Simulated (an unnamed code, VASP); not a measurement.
# GaP: VASP beside the unnamed code

Wanted: the spread between two codes on one cell, functional and k mesh. The cell is taken from a series of runs on this material, whose earlier steps may have relaxed, scaled, displaced or heated it; both programs get it as it stands.

Program: the unnamed code. Level of theory: plane waves, with VASP 6.6.1 beside it; LDA. Results are calculated unless marked as measured.

## (1) Set-up

The structure is trigonal, space group R-3m (No. 166). Conventional cell: a = 3.794 Å, b = 3.794 Å, c = 18.875 Å, α = 90.00°, β = 90.00°, γ = 120.00°. Nearest to Ga lie 3 P at 2.35 Å and 1 Ga at 2.42 Å. P has 1 P at 2.19 Å and 3 Ga at 2.35 Å nearest. Farther neighbours are not listed.

## (2) VASP: relaxation of cell and atoms, LDA

The relaxed volume is the usual yardstick between codes: in a stiff, nearly cubic crystal its relative difference is about their pressure difference at one cell divided by the bulk modulus.

Lines of VASP's logs that name or quote its potential files are left out.

Contents of INCAR:

```
SYSTEM = GaP
PREC = Accurate
ENCUT = 500
EDIFF = 1E-07
NELM = 120
ISMEAR = 0
SIGMA = 0.01
LREAL = .FALSE.
ALGO = Normal
GGA = PW92
NBANDS = 24
LORBIT = 11
LWAVE = .FALSE.
LCHARG = .FALSE.
ISIF = 3
IBRION = 2
NSW = 80
EDIFFG = -0.005
LASPH = .TRUE.
GGA_COMPAT = .FALSE.
NELMIN = 4
EFERMI = MIDGAP
```

Contents of POSCAR:

```
GaP
1.0
    1.8969020000      1.0951770000      6.2915400000
   -1.8969020000      1.0951770000      6.2915400000
    0.0000000000     -2.1903530000      6.2915400000
Ga P
2 2
Direct
    0.4359189612      0.4359189612      0.4359191602
    0.5640806408      0.5640806408      0.5640808398
    0.0580431682      0.0580431682      0.0580433672
    0.9419564338      0.9419564338      0.9419566328
```

Contents of KPOINTS:

```
Automatic mesh
0
Gamma
9 9 9
0 0 0
```

PAW data sets: Ga_d and P (LDA family, release 64).

Command:

```sh
$ mpirun -np 1 vasp_std
```

Numbers of over 12 decimals in the logs are rounded to 6 here.

The program printed:

```text
[banner, memory and clock lines left out]
running    1 mpi-ranks, on    1 nodes
 distrk:  each k-point on    1 cores,    1 groups
 distr:  one band on    1 cores,    1 groups

 POSCAR found type information on POSCAR GaP
 POSCAR found :  2 types and       4 ions
|                                                                             |
|               ----> ADVICE to this user running VASP <----                  |
|                                                                             |
|     You enforced a specific xc type in the INCAR file but a different       |
|     [... a line on the potential file left out ...]
|     I HOPE YOU KNOW WHAT YOU ARE DOING!                                     |
|                                                                             |

 LDA part: xc-table for (Slater(with rela. corr.)+PW92), standard interpolation
 POSCAR, INCAR and KPOINTS ok, starting setup
 FFT: planning ... GRIDC
 FFT: planning ... GRID_SOFT
 FFT: planning ... GRID
 WAVECAR not read
 entering main loop
       N       E                     dE             d eps       ncg     rms          rms(c)
DAV:   1     0.227742828226E+03    0.22774E+03   -0.17178E+04  4096   0.217E+03
DAV:   2     0.331386196549E+01   -0.22443E+03   -0.21793E+03  4472   0.456E+02
DAV:   3    -0.201892208246E+02   -0.23503E+02   -0.23267E+02  4960   0.118E+02
DAV:   4    -0.208522692726E+02   -0.66305E+00   -0.66240E+00  5232   0.219E+01
DAV:   5    -0.208683240019E+02   -0.16055E-01   -0.16050E-01  5376   0.297E+00    0.692E+00
DAV:   6    -0.205068006983E+02    0.36152E+00   -0.44368E-01  5760   0.101E+01    0.412E+00
DAV:   7    -0.204009645627E+02    0.10584E+00   -0.33352E-01  4848   0.341E+00    0.881E-01
DAV:   8    -0.203987070174E+02    0.22575E-02   -0.36124E-02  5200   0.220E+00    0.290E-01
DAV:   9    -0.203983974325E+02    0.30958E-03   -0.36136E-03  5608   0.611E-01    0.974E-02
DAV:  10    -0.203983833251E+02    0.14107E-04   -0.42394E-04  5520   0.155E-01    0.324E-02
DAV:  11    -0.203983947516E+02   -0.11426E-04   -0.27899E-05  5264   0.511E-02    0.165E-02
DAV:  12    -0.203983957732E+02   -0.10216E-05   -0.31323E-06  5584   0.153E-02    0.759E-03
DAV:  13    -0.203983957722E+02    0.10295E-08   -0.33187E-07  4336   0.520E-03
   1 F= -.20398396E+02 E0= -.20398396E+02  d E =-.203984E+02
[...]
2 F= -.20398524E+02 E0= -.20398524E+02  d E =-.127963E-03
[...]
3 F= -.20398538E+02 E0= -.20398538E+02  d E =-.142277E-03
 curvature:  -0.38 expect dE=-0.995E-05 dE for cont linesearch -0.174E-08
 trial: gam= 0.06605 g(F)=  0.114E-04 g(S)=  0.150E-04 ort = 0.132E-05 (trialstep = 0.951E+00)
 search vector abs. value=  0.282E-04
 bond charge predicted
       N       E                     dE             d eps       ncg     rms          rms(c)
DAV:   1    -0.203986863878E+02   -0.14825E-03   -0.10971E-03  4496   0.286E-01    0.383E-02
DAV:   2    -0.203986590415E+02    0.27346E-04   -0.10841E-04  5920   0.134E-01    0.216E-02
DAV:   3    -0.203986455908E+02    0.13451E-04   -0.21302E-05  5184   0.496E-02    0.505E-03
DAV:   4    -0.203986455265E+02    0.64303E-07   -0.63321E-06  5000   0.222E-02    0.177E-03
DAV:   5    -0.203986455048E+02    0.21739E-07   -0.37989E-07  4848   0.546E-03
   4 F= -.20398646E+02 E0= -.20398646E+02  d E =-.107456E-03
 trial-energy change:   -0.000107  1 .order   -0.000015   -0.000025   -0.000005
 step:   0.9599(harm=  1.2120)  dis= 0.00058  next Energy=   -20.398646 (dE=-0.107E-03)
 reached required accuracy - stopping structural energy minimisation
```

OUTCAR, selected parts (step 2):

```text
ion  position               nearest neighbor table
   1  0.436  0.436  0.436-   3 2.35   3 2.35   3 2.35   2 2.42
   2  0.564  0.564  0.564-   4 2.35   4 2.35   4 2.35   1 2.42
   3  0.058  0.058  0.058-   4 2.19   1 2.35   1 2.35   1 2.35
   4  0.942  0.942  0.942-   3 2.19   2 2.35   2 2.35   2 2.35

  LATTYP: Found a trigonal (rhomboedric) cell.
 ALAT       =     6.6619160480
 COS(alpha) =     0.8378483122

 Subroutine GETGRP returns: Found 12 space group operations
 (whereof 12 operations were pure point group operations)

The static configuration has the point symmetry D_3d.

 Found     85 irreducible k-points:

   k-points           NKPTS =     85   k-points in BZ     NKDIM =     85   number of bands    NBANDS=     24

   dimension x,y,z NGX =    50 NGY =   50 NGZ =   50
   dimension x,y,z NGXF=   100 NGYF=  100 NGZF=  100

   ENCUT  =  500.0 eV  36.75 Ry    6.06 a.u.  12.15 12.15 12.15*2*pi/ulx,y,z

   NELECT =      36.0000    total number of electrons

 k-points in reciprocal lattice and weights: Automatic mesh
   0.00000000  0.00000000  0.00000000       0.001
   0.11111111  0.00000000 -0.00000000       0.008
   0.22222222  0.00000000 -0.00000000       0.008
   0.33333333  0.00000000 -0.00000000       0.008
   0.44444444  0.00000000 -0.00000000       0.008
   0.11111111  0.11111111 -0.00000000       0.008
   0.22222222  0.11111111 -0.00000000       0.016
   0.33333333  0.11111111 -0.00000000       0.016
   0.44444444  0.11111111 -0.00000000       0.016
[...]
0.44444444  0.44444444  0.44444444       0.003
  -0.44444444  0.44444444  0.44444444       0.008

 average (electrostatic) potential at core
       1 -66.0720       2 -66.0721       3 -84.6926       4 -84.6926

 E-fermi :   5.5161

 k-point     1 :       0.0000    0.0000    0.0000
  band No.  band energies     occupation
    ...
     14       3.2949      2.00000
     15       3.2949      2.00000
     16       4.8921      2.00000
     17       5.1409      2.00000
     18       5.1409      2.00000
     19       6.2914      0.00000
     20       7.0038      0.00000
     21       7.8618      0.00000
     22       8.7567      0.00000
     23       8.7567      0.00000
    ...

 k-point     2 :       0.1111    0.0000   -0.0000
  band No.  band energies     occupation
    ...
     14       2.4043      2.00000
     15       3.1191      2.00000
     16       3.9570      2.00000
     17       4.6541      2.00000
     18       4.7903      2.00000
     19       7.0832      0.00000
     20       7.4115      0.00000
     21       8.0832      0.00000
     22       9.0545      0.00000
     23       9.2220      0.00000
    ...

 k-point     3 :       0.2222    0.0000   -0.0000
  band No.  band energies     occupation
    ...
     14       1.0330      2.00000
     15       2.1753      2.00000
     16       2.7397      2.00000
     17       3.9994      2.00000
     18       4.1291      2.00000
     19       7.3515      0.00000
     20       7.6752      0.00000
     21       8.0677      0.00000
     22      10.0427      0.00000
     23      10.1337      0.00000
    ...

  Total       -0.0033072     -0.0033072      0.0055529      0.0000000      0.0000000     -0.0000000
  in kB       -0.0674143     -0.0674142      0.1131914      0.0000000      0.0000000     -0.0000000
  external PRESSURE =      -0.0072124 kB  Pullay stress =       0.0000000 kB

  energy-cutoff  :      500.00
  volume of cell :       78.60
      direct lattice vectors                 reciprocal lattice vectors
     1.897928698  1.095769765  6.298973812     0.263445092  0.152100124  0.052918665
    -1.897928698  1.095769765  6.298973812    -0.263445092  0.152100124  0.052918665
    -0.000000000 -2.191538528  6.298973812     0.000000000 -0.304200249  0.052918689

 POSITION                                       TOTAL-FORCE (eV/Angst)
 -----------------------------------------------------------------------------------
     -0.00000      0.00000      8.23764        -0.000000      0.000000      0.000644
     -0.00000      0.00000     10.65928         0.000000     -0.000000     -0.000644
     -0.00000     -0.00000      1.09517         0.000000     -0.000000     -0.002535
     -0.00000      0.00000     17.80174        -0.000000      0.000000      0.002535
 -----------------------------------------------------------------------------------
    total drift:                                0.000000      0.000457      0.002586

  FREE ENERGIE OF THE ION-ELECTRON SYSTEM (eV)
  ---------------------------------------------------
  free  energy   TOTEN  =       -20.3986455048 eV

  energy  without entropy=      -20.3986455048  energy(sigma->0) =      -20.39864550

 reached required accuracy - stopping structural energy minimisation

 total charge
# of ion       s       p       d       tot
------------------------------------------
    1        0.903   0.894   9.992  11.789
    2        0.903   0.894   9.992  11.789
    3        1.028   1.503   0.000   2.531
    4        1.028   1.503   0.000   2.531
--------------------------------------------------
tot          3.862   4.795  19.983  28.640

[... 3 further parts left out ...]
```

## (3) the unnamed code: relaxation of cell and atoms, LDA

Unnamed-code runs on norm-conserving files, of PseudoDojo where its log says so.

The same cell, functional (in two slightly different forms) and mesh now go to the unnamed code, which takes its cutoff from its data sets.

Contents of input.yaml:

```yaml
crystal:
  lattice:
    - [1.8969017321, 1.0951767256, 6.2915397606]
    - [-1.8969017321, 1.0951767256, 6.2915397606]
    - [0.0, -2.1903534513, 6.2915397606]
  atoms:
    - { symbol: Ga, position: [0.4359191569, 0.4359191569, 0.4359191569] }
    - { symbol: Ga, position: [0.5640808431, 0.5640808431, 0.5640808431] }
    - { symbol: P, position: [0.0580433647, 0.0580433647, 0.0580433647] }
    - { symbol: P, position: [0.9419566353, 0.9419566353, 0.9419566353] }
kpoints:
  mp_grid: { grid: [9, 9, 9] }
hamiltonian:
  xc: lda
  pseudopotentials: { kind: nc, accuracy: standard }
scf:
  occupations: { method: fixed }
output:
  forces: true
  stress: true
  eigenvalues: true
relax:
  adjacent_minimum: "off"
  f_tol: 0.001
  max_steps: 60
  cell: { stress_tol: 0.01 }
```

Command:

```sh
$ dft run input.yaml --threads 4 --pin off --max-ram 7168MiB --backend cpu --events-out ev --progress --plain --runs-dir out
```

The program printed:

```text
basis.fft_grid_basis auto: the FFT boxes are laid along the combinations [[1, 0, -1], [0, 1, -1], [0, 0, 1]] of the cell's own vectors, 3.794, 3.794 and 6.662 Å long. The dense box has 45×45×72 points. Along the cell's own vectors, as sized, it would have 72×72×72, 2.56 times as many. Of the 12 symmetry operations that the crystal satisfies within crystal.symmetry.tolerance (time reversal apart; of a slab, those that [...]
Engine: dft, aarch64-unknown-linux-gnu
Pseudopotentials: kind: nc
Pseudopotential: Ga, nc, valence charge 13, recommended cutoff 1088.45545 eV (normal), Ga.nc.paw (PseudoDojo's, or run here from an input of PseudoDojo's; its table is named by hamiltonian.pseudopotentials.accuracy)
Pseudopotential: P, nc, valence charge 5, recommended cutoff 653.07327 eV (normal), P.nc.paw (PseudoDojo's, or run here from an input of PseudoDojo's; its table is named by hamiltonian.pseudopotentials.accuracy)
Functional definition: SPW92
  exchange = slater_x
  correlation = pw_c
Crystal: 4 atoms, lattice volume = 78.422 Å³
Basis set: ecut = 1088.45545 eV, 6357 PW (Γ), FFT grids on a1−a3, a2−a3, a3
Bands: 22, of which v1, the nominal top of the filled ones, is band 18 counted from 1 (17 counted from 0)
Symmetry: 12 space group operations
Space group: R-3m (ITA 166), of the structure as read, at distance tolerance 4.3e-5 Å
k-points: 85 of 729
Non-local potential: Ga, projectors of the file, l = 0: 2, l = 1: 2, l = 2: 2
Non-local potential: P, projectors of the file, l = 0: 2, l = 1: 2, l = 2: 2
Initial density: superposition of atomic densities (chi_scale 0.1, normalization cell, long waves kept (reshape's long-wave potential 0.09 eV rms))
Initial wavefunctions: pseudopotential atomic-orbital guess
Functional: x = slater, c = lda
SCF iter   1: F=—  HF=-4536.017524 eV  |F-HF|=—  |Δ(HF+E_count)|=         —  Δρ=4.11e-2  dr2=1.46e0  ethr=3.10e-3  ⟨swp⟩=5.1  Hψ=7909  notcnv=0  defer=148
preconditioner: auto → Resta (q_TF=auto, 2.396 Å⁻¹)  ε∞=4.3  [insulator: Δε(μ)=0.934 eV  Ē_g=13.938 eV  n_scr=22 (ndim 8)  ℏωp=25.2 eV  f_vac=0.000  ε∞_Penn≈4.3]
SCF iter   2: F=—  HF=-4535.716096 eV  |F-HF|=—  |Δ(HF+E_count)|=   3.01e-1  Δρ=2.30e-2  dr2=4.08e-1  ethr=3.10e-3  ⟨swp⟩=2.0  Hψ=2639  notcnv=0  defer=146
SCF iter   3: F=—  HF=-4535.602200 eV  |F-HF|=—  |Δ(HF+E_count)|=   1.14e-1  Δρ=3.01e-3  dr2=9.81e-3  ethr=1.13e-3  ⟨swp⟩=2.3  Hψ=2413  notcnv=0  defer=170
SCF iter   4: F=—  HF=-4535.602616 eV  |F-HF|=—  |Δ(HF+E_count)|=   4.17e-4  Δρ=1.07e-3  dr2=8.56e-4  ethr=2.73e-5  ⟨swp⟩=3.2  Hψ=3643  notcnv=0  defer=170
SCF iter   5: F=—  HF=-4535.602760 eV  |F-HF|=—  |Δ(HF+E_count)|=   1.43e-4  Δρ=3.15e-4  dr2=7.51e-5  ethr=2.38e-6  ⟨swp⟩=2.0  Hψ=3563  notcnv=0  defer=170
SCF iter   6: F=—  HF=-4535.602865 eV  |F-HF|=—  |Δ(HF+E_count)|=   1.05e-4  Δρ=7.78e-5  dr2=2.56e-6  ethr=2.09e-7  ⟨swp⟩=2.0  Hψ=3381  notcnv=0  defer=150
SCF iter   7: F=-4535.602864 eV  HF=-4535.602864 eV  |F-HF|=1.39e-10  |Δ(HF+E_count)|=   5.93e-7  Δρ=1.16e-5  dr2=8.66e-8  ethr=2.78e-10  ⟨swp⟩=7.9  Hψ=13081  notcnv=0
SCF 1 converged in 7 iterations: F = -4535.602864 eV  dr2 = 8.66e-8
relax step   1: F+E_penalty+E_count = -4535.60286434 eV  Δ(F+E_penalty+E_count) = +0.000e0 eV  max|allowed force component| = 1.537e-4 eV/Å  Δτ_max = 0.0000 Å  P = -0.002 GPa  Ω = 78.422 Å³  (7 SCF iters, dr2 threshold 1.00e-7 eV, accepted)
Initial density: handed on by an earlier stage of this run
Initial wavefunctions: pseudopotential atomic-orbital guess (no wavefunctions were taken with the density)
iter 1 solved again at ethr=4.86e-7 eV; its pass at ethr=3.10e-3 eV (dr2=1.75e-4 eV) is discarded
SCF iter   1: F=—  HF=-4535.602751 eV  |F-HF|=—  |Δ(HF+E_count)|=         —  Δρ=1.15e-5  dr2=7.67e-8  ethr=4.86e-7  ⟨swp⟩=3.0  Hψ=13495  notcnv=0  defer=170
eigensolver tolerance schedule: the retry pair's looser diagonalisation over-reported the residual by 2278.05 of it (diagonalisation noise at 0.56 of the residual, at the tolerance the schedule requests for it); recorded, not acted on — ethr = c·dr2/N_el stays at c = 1.0e-1
preconditioner: auto → Resta (q_TF=auto, 2.396 Å⁻¹)  ε∞=4.3  [insulator: Δε(μ)=0.748 eV  Ē_g=13.808 eV  n_scr=22 (ndim 8)  ℏωp=25.2 eV  f_vac=0.002  ε∞_Penn≈4.3]
SCF iter   2: F=—  HF=-4535.602864 eV  |F-HF|=—  |Δ(HF+E_count)|=   1.13e-4  Δρ=6.04e-6  dr2=2.08e-8  ethr=2.13e-10  ⟨swp⟩=3.1  Hψ=4662  notcnv=0  defer=154
SCF iter   3: F=—  HF=-4535.602864 eV  |F-HF|=—  |Δ(HF+E_count)|=   1.65e-8  Δρ=1.22e-6  dr2=9.51e-10  ethr=5.79e-11  ⟨swp⟩=2.0  Hψ=2353  notcnv=0  defer=154
SCF iter   4: F=—  HF=-4535.602864 eV  |F-HF|=—  |Δ(HF+E_count)|=  6.32e-10  Δρ=2.39e-7  dr2=7.66e-11  ethr=2.64e-12  ⟨swp⟩=2.0  Hψ=2453  notcnv=0  defer=154
SCF iter   5: F=—  HF=-4535.602864 eV  |F-HF|=—  |Δ(HF+E_count)|=  2.64e-11  Δρ=7.84e-8  dr2=5.19e-12  ethr=1.00e-12  ⟨swp⟩=1.0  Hψ=1873  notcnv=0  defer=154
SCF iter   6: F=-4535.602864 eV  HF=-4535.602864 eV  |F-HF|=9.09e-13  |Δ(HF+E_count)|=  1.82e-12  Δρ=1.77e-8  dr2=4.25e-13  ethr=1.00e-12  ⟨swp⟩=10.4  Hψ=11727  notcnv=0
SCF 2 converged in 6 iterations: F = -4535.602864 eV  dr2 = 4.25e-13
relax step   2: F+E_penalty+E_count = -4535.60286437 eV  Δ(F+E_penalty+E_count) = -3.492e-8 eV  max|allowed force component| = 9.197e-5 eV/Å  Δτ_max = 0.0000 Å  P = -0.002 GPa  Ω = 78.422 Å³  stress off target by 3.62e-3 GPa  SCF on the basis re-selected at this cell (its energy is not comparable with the rows above)  (6 SCF iters)
basis re-selected at this cell: Δ(F+E_penalty+E_count) = -3.492e-8 eV, ΔP = -0.000 GPa vs the last step (what re-selecting the basis moved, of the pressure what is left beyond the Pulay correction that the steps carried, after the strain that the cell walked since its last selection, with what the two solves' SCF thresholds leave and, on support functions, any second-order correction that the steps lacked; it is no m [...]
SCF converged after 6 iterations
Free energy (F): -4535.602864 eV
Harris-Foulkes:  -4535.602864 eV  (|F-HF|=9.09e-13)
Internal energy: -4535.602864 eV  (E = F + TS)
E sigma→0 (E₀):  -4535.602864 eV
Fermi energy:    8.107893 eV
--- Per-component energies (eV) ---
  E_band       = -94.243311
  E_kinetic    = 3539.201025
  E_local      = -3666.494064  (includes V_loc(G=0)·N_el)
  E_nonlocal   = -2007.892033
  E_hartree    = 1447.226362
  E_xc         = -1232.562163
  E_vxc        = -853.510972  (∫ρ·V_xc dr)
  E_ewald      = -2615.081992
  E_smearing   = -0.000000  (= −TS)
  E_closure    = 0.000000  (closes the sum)
  Σ components = -4535.602864   (vs F -4535.602864, Δ=0.00e0)
--- Forces (eV/Å), atoms counted from 1 ---
  atom   1  Ga     0.00000000     0.00000000    -0.00003515
  atom   2  Ga     0.00000000    -0.00000000     0.00003515
  atom   3  P     -0.00000000     0.00000000    -0.00009197
  atom   4  P      0.00000000    -0.00000000     0.00009197
  max |Σ_I F_I| component: 3.24e-17 eV/Å
--- Stress (GPa, compression-positive) ---
       -0.003617       0.000000       0.000000
        0.000000      -0.003617      -0.000000
        0.000000      -0.000000      -0.000003
  P = ⅓ Tr σ = -0.0024 GPa (-0.024 kbar)
--- Band table (eV; the first three rows and the last of 85) ---
  k-point 0: bands = [... 14 lower, 6.2640, 7.8592, 8.1079, 8.1079, 9.2533, 9.9599, 10.8290, 11.7206]
  k-point 1: bands = [... 14 lower, 6.0882, 6.9192, 7.6190, 7.7562, 10.0475, 10.3753, 11.0494, 12.0196]
  k-point 2: bands = [... 14 lower, 5.1340, 5.7085, 6.9608, 7.0930, 10.3197, 10.6420, 11.0341, 13.0101]
  k-point 84: bands = [... 14 lower, 5.4790, 6.1339, 7.0280, 7.6325, 10.0737, 10.9452, 11.9095, 12.1893]
--- Relaxed structure (1 steps of the walk, 1 accepted, 1 SCFs on fresh bases) ---
  F+E_penalty+E_count = -4535.60286437 eV   max|allowed force component| = 9.197e-5 eV/Å   (the final SCF, on the basis selected at the relaxed cell)
  cell:  # Å, volume = 78.4219 Å³
    - [1.896902, 1.095177, 6.291540]
    - [-1.896902, 1.095177, 6.291540]
    - [0.0, -2.190353, 6.291540]
  atoms:
    - { symbol: Ga, position: [0.435919, 0.435919, 0.435919] }
    - { symbol: Ga, position: [0.564081, 0.564081, 0.564081] }
    - { symbol: P, position: [0.058043, 0.058043, 0.058043] }
    - { symbol: P, position: [0.941957, 0.941957, 0.941957] }
```

The job ended after 37 s (4 threads of Arm Neoverse N1, shared host; peak memory 0.75 GiB).

Reading the cycles: dr2 is the Hartree energy of the density residual (eV), the measure of convergence; HF is the Harris–Foulkes estimate of the energy, which meets the free energy F at convergence.

## (4) Comparison

Known differences besides the potentials themselves: fixed occupations in the unnamed code, narrow Gaussian smearing in VASP; the cutoff is 1088.46 eV in the unnamed code and 500 eV in VASP; VASP's log shows a relativistic correction to its local exchange, the unnamed code's none; the unnamed code adds a Pulay correction to the stress that steers its cell, VASP none. Total energies have different zeros and are not compared.

Both answers:

| quantity | unnamed code | VASP | difference |
| --- | --- | --- | --- |
| volume (Å³) | 78.42 | 78.60 | -0.23 % |
| edge a after relaxation, in the typed setting (Å) | 6.662 | 6.669 | -0.11 % |

## (5) Outcome

```json
{
  "difference in volume (relaxation of cell and atoms, LDA)": "-0.23 %"
}
```

What this shows: The difference in volume is -0.23 % (relaxation of cell and atoms, LDA), within the 1.2 % picked in this series as the mark of a large difference, as far as the stopping tolerances let one tell. 1 further pair of this series is not shown here. How closely two codes agree says nothing of how well the functional describes the real material.

[Lines on the potential files, build, host, timing and source positions are cut from VASP's logs without a mark.]

[Logs are printed without paths, hosts, clocks, repeated set-up lines and the standing remarks that a program may print on its own settings, such as how far it seeks lower states.]

[Hosts, paths, dates, database ids (printed as entryN), source tags and the programs' standing remarks are cut or masked in the printed files.]

[VASP runs that did not converge can be left out without a line of their own.]
